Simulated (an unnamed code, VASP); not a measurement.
# Cross-check of InBi between VASP and the unnamed code

One calculation is typed for both programs; each brings its own data sets and cutoff. How far apart do they land? The cell is taken from a series of VASP runs on this material, whose earlier steps may have relaxed, scaled or displaced it; both programs get it as it stands.

Calculated with the unnamed code; plane waves, with VASP 6.6.1 beside it; relaxation of cell and atoms at PBEsol, spin-orbit coupling.

**1. Starting point**

The structure is tetragonal, space group P4/nmm (No. 129). Conventional cell: a = 4.939 Å, b = 4.939 Å, c = 4.869 Å, α = 90.00°, β = 90.00°, γ = 90.00°. Bi has 4 In at 3.12 Å nearest. Nearest to In lie 4 Bi at 3.12 Å and 4 In at 3.49 Å. Farther neighbours are not listed.

**2. VASP: relaxation of cell and atoms, PBEsol, spin-orbit coupling**

The relaxed volume is the usual yardstick between codes: its relative difference is about their pressure difference at one cell divided by the bulk modulus.

Lines of VASP's logs that name or quote its potential files are left out.

File INCAR:

```
SYSTEM = InBi
PREC = Accurate
ENCUT = 450
EDIFF = 1E-06
NELM = 100
ISMEAR = 1
SIGMA = 0.15
LREAL = .FALSE.
ALGO = Normal
GGA = PS
LNONCOLLINEAR = .TRUE.
MAGMOM = 0 0 0 0 0 0 0 0 0 0 0 0
NBANDS = 68
GGA_COMPAT = .FALSE.
LASPH = .TRUE.
LSORBIT = .TRUE.
LORBIT = 11
LWAVE = .FALSE.
LCHARG = .FALSE.
KPAR = 4
IBRION = 2
NSW = 50
ISIF = 3
EDIFFG = -0.004
```

File POSCAR:

```
InBi
1.0
    4.9388428351      0.0000000000      0.0000000000
    0.0000000000      4.9388428351      0.0000000000
    0.0000000000      0.0000000000      4.8686667083
Bi In
2 2
Direct
    0.5000000000      0.0000000000      0.6071830131
    0.0000000000      0.5000000000      0.3928169869
    0.5000000000      0.5000000000      0.0000000000
    0.0000000000      0.0000000000      0.0000000000
```

File KPOINTS:

```
Automatic mesh
0
Gamma
6 6 6
0 0 0
```

Potentials, in the order of the species: Bi_d and In_d (PBE family, release 64).

On the command line:

```sh
mpirun -np 4 vasp_ncl
```

Numbers of over 12 decimals in the logs are rounded to 6 here.

Log:

```text
[banner, memory and clock lines left out]
running    4 mpi-ranks, on    1 nodes
 distrk:  each k-point on    1 cores,    4 groups
 distr:  one band on    1 cores,    1 groups

 POSCAR found type information on POSCAR BiIn
 POSCAR found :  2 types and       4 ions
|                                                                             |
|               ----> ADVICE to this user running VASP <----                  |
|                                                                             |
|     You enforced a specific xc type in the INCAR file but a different       |
|     [... a line on the potential file left out ...]
|     I HOPE YOU KNOW WHAT YOU ARE DOING!                                     |
|                                                                             |

 LDA part: xc-table for (Slater+PW92), standard interpolation
 POSCAR, INCAR and KPOINTS ok, starting setup
 FFT: planning ... GRIDC
 FFT: planning ... GRID_SOFT
 FFT: planning ... GRID
 WAVECAR not read
 entering main loop
       N       E                     dE             d eps       ncg     rms          rms(c)
DAV:   1     0.665225580951E+03    0.66523E+03   -0.25032E+04  5456   0.197E+03
DAV:   2     0.854799565157E+02   -0.57975E+03   -0.56842E+03  5440   0.572E+02
DAV:   3    -0.941974933787E+01   -0.94900E+02   -0.91191E+02  5944   0.244E+02
DAV:   4    -0.160917706797E+02   -0.66720E+01   -0.65368E+01  6276   0.662E+01
DAV:   5    -0.164475461977E+02   -0.35578E+00   -0.35488E+00  8300   0.136E+01    0.350E+00
DAV:   6    -0.163637506699E+02    0.83796E-01   -0.28216E-01  7356   0.575E+00    0.169E+00
DAV:   7    -0.163478899257E+02    0.15861E-01   -0.66677E-02  6808   0.219E+00    0.705E-01
DAV:   8    -0.163470709333E+02    0.81899E-03   -0.64793E-03  7512   0.649E-01    0.302E-01
DAV:   9    -0.163465336127E+02    0.53732E-03   -0.13115E-03  6924   0.365E-01    0.837E-02
DAV:  10    -0.163465197708E+02    0.13842E-04   -0.18335E-04  7332   0.154E-01    0.239E-02
DAV:  11    -0.163465228142E+02   -0.30434E-05   -0.17760E-05  7644   0.351E-02    0.874E-03
DAV:  12    -0.163465226600E+02    0.15413E-06   -0.11893E-06  4196   0.804E-03
   1 F= -.16346523E+02 E0= -.16346447E+02  d E =-.163465E+02  mag=    -0.0000     0.0000     0.0000
[...]
2 F= -.16346507E+02 E0= -.16346430E+02  d E =0.160401E-04  mag=    -0.0000    -0.0000     0.0000
[...]
3 F= -.16346519E+02 E0= -.16346443E+02  d E =0.321458E-05  mag=    -0.0000     0.0000     0.0000
[...]
4 F= -.16346524E+02 E0= -.16346447E+02  d E =-.955793E-06  mag=    -0.0000     0.0000    -0.0000
[...]
5 F= -.16346524E+02 E0= -.16346448E+02  d E =-.168860E-05  mag=     0.0000     0.0000    -0.0000
 curvature:  -0.38 expect dE=-0.564E-05 dE for cont linesearch -0.186E-05
 ZBRENT: bisectioning
 opt :   0.1053  next Energy=   -16.346526 (dE=-0.303E-05)
 bond charge predicted
       N       E                     dE             d eps       ncg     rms          rms(c)
DAV:   1    -0.163465369060E+02   -0.11756E-04   -0.37233E-04  6972   0.253E-01    0.205E-02
DAV:   2    -0.163465259733E+02    0.10933E-04   -0.26926E-05  6628   0.724E-02    0.771E-03
DAV:   3    -0.163465237831E+02    0.21902E-05   -0.80719E-06  5072   0.358E-02    0.310E-03
DAV:   4    -0.163465235307E+02    0.25241E-06   -0.39521E-07  2948   0.611E-03
   6 F= -.16346524E+02 E0= -.16346447E+02  d E =-.870681E-06  mag=    -0.0000     0.0000     0.0000
 curvature:  -0.27 expect dE=-0.153E-05 dE for cont linesearch -0.296E-07
 trial: gam= 0.05571 g(F)=  0.142E-06 g(S)=  0.547E-05 ort = 0.248E-05 (trialstep = 0.821E+00)
 search vector abs. value=  0.607E-05
 reached required accuracy - stopping structural energy minimisation
```

From OUTCAR (step 2):

```text
ion  position               nearest neighbor table
   1  0.500  0.000  0.607-   3 3.12   4 3.12   3 3.12   4 3.12   2 3.64   2 3.64   2 3.64   2 3.64
                             3 3.85   4 3.85   4 3.85   3 3.85
   2  0.000  0.500  0.393-   3 3.12   4 3.12   4 3.12   3 3.12   1 3.64   1 3.64   1 3.64   1 3.64
                             3 3.85   4 3.85   4 3.85   3 3.85
   3  0.500  0.500  0.000-   1 3.12   2 3.12   1 3.12   2 3.12   4 3.49   4 3.49   4 3.49   4 3.49
                             1 3.85   1 3.85   2 3.85   2 3.85
   4  0.000  0.000  0.000-   1 3.12   2 3.12   2 3.12   1 3.12   3 3.49   3 3.49   3 3.49   3 3.49
                             1 3.85   1 3.85   2 3.85   2 3.85

  LATTYP: Found a simple tetragonal cell.
 ALAT       =     4.9388428351
 C/A-ratio  =     0.9857909779

 Subroutine GETGRP returns: Found 16 space group operations
 (whereof  8 operations were pure point group operations)

The static configuration has the point symmetry D_2d.
 The point group associated with its full space group is D_4h.

 Found     40 irreducible k-points:

   k-points           NKPTS =     40   k-points in BZ     NKDIM =     40   number of bands    NBANDS=     68

   dimension x,y,z NGX =    36 NGY =   36 NGZ =   36
   dimension x,y,z NGXF=    72 NGYF=   72 NGZF=   72

   ENCUT  =  450.0 eV  33.07 Ry    5.75 a.u.   8.54  8.54  8.42*2*pi/ulx,y,z

   NELECT =      56.0000    total number of electrons

 k-points in reciprocal lattice and weights: Automatic mesh
   0.00000000  0.00000000  0.00000000       0.005
   0.16666667  0.00000000  0.00000000       0.019
   0.33333333  0.00000000  0.00000000       0.019
   0.50000000  0.00000000  0.00000000       0.009
   0.16666667  0.16666667  0.00000000       0.019
   0.33333333  0.16666667  0.00000000       0.037
   0.50000000  0.16666667  0.00000000       0.019
   0.33333333  0.33333333  0.00000000       0.019
   0.50000000  0.33333333  0.00000000       0.019
[...]
0.50000000  0.33333333  0.50000000       0.019
   0.50000000  0.50000000  0.50000000       0.005

 average (electrostatic) potential at core
       1-103.2219       2-103.2219       3 -94.0234       4 -94.0234

 E-fermi :   7.0018

 k-point     1 :       0.0000    0.0000    0.0000
  band No.  band energies     occupation
    ...
     50       3.8924      1.00000
     51       4.2447      1.00000
     52       4.2447      1.00000
     53       4.6452      1.00000
     54       4.6452      1.00000
     55       7.4431     -0.00013
     56       7.4431     -0.00013
     57       7.6619     -0.00000
     58       7.6619     -0.00000
     59       8.7174     -0.00000
    ...

 k-point     2 :       0.1667    0.0000    0.0000
  band No.  band energies     occupation
    ...
     52       4.6385      1.00000
     53       5.6680      1.00000
     54       5.6680      1.00000
     55       6.6088      1.00067
     56       6.6088      1.00067
     57       7.5320     -0.00000
     58       7.5320     -0.00000
     59       8.8243     -0.00000
     60       8.8243     -0.00000
     61       9.3333     -0.00000
    ...

 k-point     3 :       0.3333    0.0000    0.0000
  band No.  band energies     occupation
    ...
     52       4.6710      1.00000
     53       5.5532      1.00000
     54       5.5532      1.00000
     55       6.5400      1.00006
     56       6.5400      1.00006
     57       7.9086     -0.00000
     58       7.9086     -0.00000
     59       8.2662     -0.00000
     60       8.2662     -0.00000
     61       8.9856     -0.00000
    ...

  Total        0.0112777      0.0112777     -0.0141233      0.0000000      0.0000000      0.0000000
  in kB        0.1521706      0.1521706     -0.1905667      0.0000000      0.0000000      0.0000000
  external PRESSURE =       0.0379248 kB  Pullay stress =       0.0000000 kB

  energy-cutoff  :      450.00
  volume of cell :      118.74
      direct lattice vectors                 reciprocal lattice vectors
     4.938674990  0.000000000  0.000000000     0.202483460  0.000000000  0.000000000
     0.000000000  4.938674990  0.000000000     0.000000000  0.202483460  0.000000000
     0.000000000 -0.000000000  4.868314939     0.000000000  0.000000000  0.205409883

 POSITION                                       TOTAL-FORCE (eV/Angst)
 -----------------------------------------------------------------------------------
      2.46934     -0.00000      2.95596        -0.000000      0.000000     -0.001215
      0.00000      2.46934      1.91236        -0.000000     -0.000000      0.001215
      2.46934      2.46934      0.00000         0.000000      0.000000      0.000000
      0.00000      0.00000      0.00000        -0.000000     -0.000000      0.000000
 -----------------------------------------------------------------------------------
    total drift:                                0.000000      0.000000     -0.000000

  FREE ENERGIE OF THE ION-ELECTRON SYSTEM (eV)
  ---------------------------------------------------
  free  energy   TOTEN  =       -16.3465235307 eV

  energy  without entropy=      -16.3462953450  energy(sigma->0) =      -16.34644747

 reached required accuracy - stopping structural energy minimisation

 Spin-Orbit-Coupling matrix elements
 Ion:    1  E_soc:     -1.6865702
 Ion:    2  E_soc:     -1.6865702
 Ion:    3  E_soc:     -0.0771045
 Ion:    4  E_soc:     -0.0771045

 total charge
# of ion       s       p       d       tot
------------------------------------------
    1        1.523   1.360   9.915  12.797
    2        1.523   1.360   9.915  12.797
    3        0.985   0.498   9.855  11.337
    4        0.985   0.498   9.855  11.337
--------------------------------------------------
tot          5.015   3.716  39.539  48.269

 magnetization (x)
# of ion       s       p       d       tot
------------------------------------------
    1        0.000   0.000   0.000   0.000
    2        0.000   0.000   0.000   0.000
    3       -0.000   0.000   0.000  -0.000
    4       -0.000  -0.000   0.000  -0.000
--------------------------------------------------
tot         -0.000  -0.000   0.000  -0.000

 magnetization (y)
# of ion       s       p       d       tot
------------------------------------------
    1       -0.000   0.000  -0.000   0.000
    2        0.000   0.000  -0.000   0.000
    3        0.000   0.000   0.000   0.000
    4        0.000   0.000  -0.000  -0.000
--------------------------------------------------
tot          0.000   0.000  -0.000   0.000

 magnetization (z)
# of ion       s       p       d       tot
------------------------------------------
    1        0.000   0.000   0.000   0.000
    2        0.000   0.000   0.000   0.000
    3        0.000   0.000   0.000   0.000
    4        0.000   0.000   0.000   0.000
--------------------------------------------------
tot          0.000   0.000   0.000   0.000

[... 3 further parts left out ...]
```

CONTCAR:

```
InBi
   1.00000000000000
     4.9386749900774856    0.0000000000000000    0.0000000000000000
     0.0000000000000000    4.9386749900774856    0.0000000000000000
     0.0000000000000000   -0.0000000000000000    4.8683149394546366
  Bi              In
     2     2
Direct
     0.5000000000000000    0.0000000000000000    0.6071824461479062
     0.0000000000000000    0.5000000000000000    0.3928175538520939
     0.5000000000000000    0.5000000000000000    0.0000000000000000
     0.0000000000000000    0.0000000000000000    0.0000000000000000
```

[end of part 1 of 2]

[Lines on the potential files, build, host, timing and source positions are cut from VASP's logs without a mark.]

[Logs are printed without paths, hosts, clocks, repeated set-up lines and the standing remarks that a program may print on its own settings, such as how far it seeks lower states.]

[Hosts, paths, dates, database ids (printed as entryN), source tags and the programs' standing remarks are cut or masked in the printed files.]
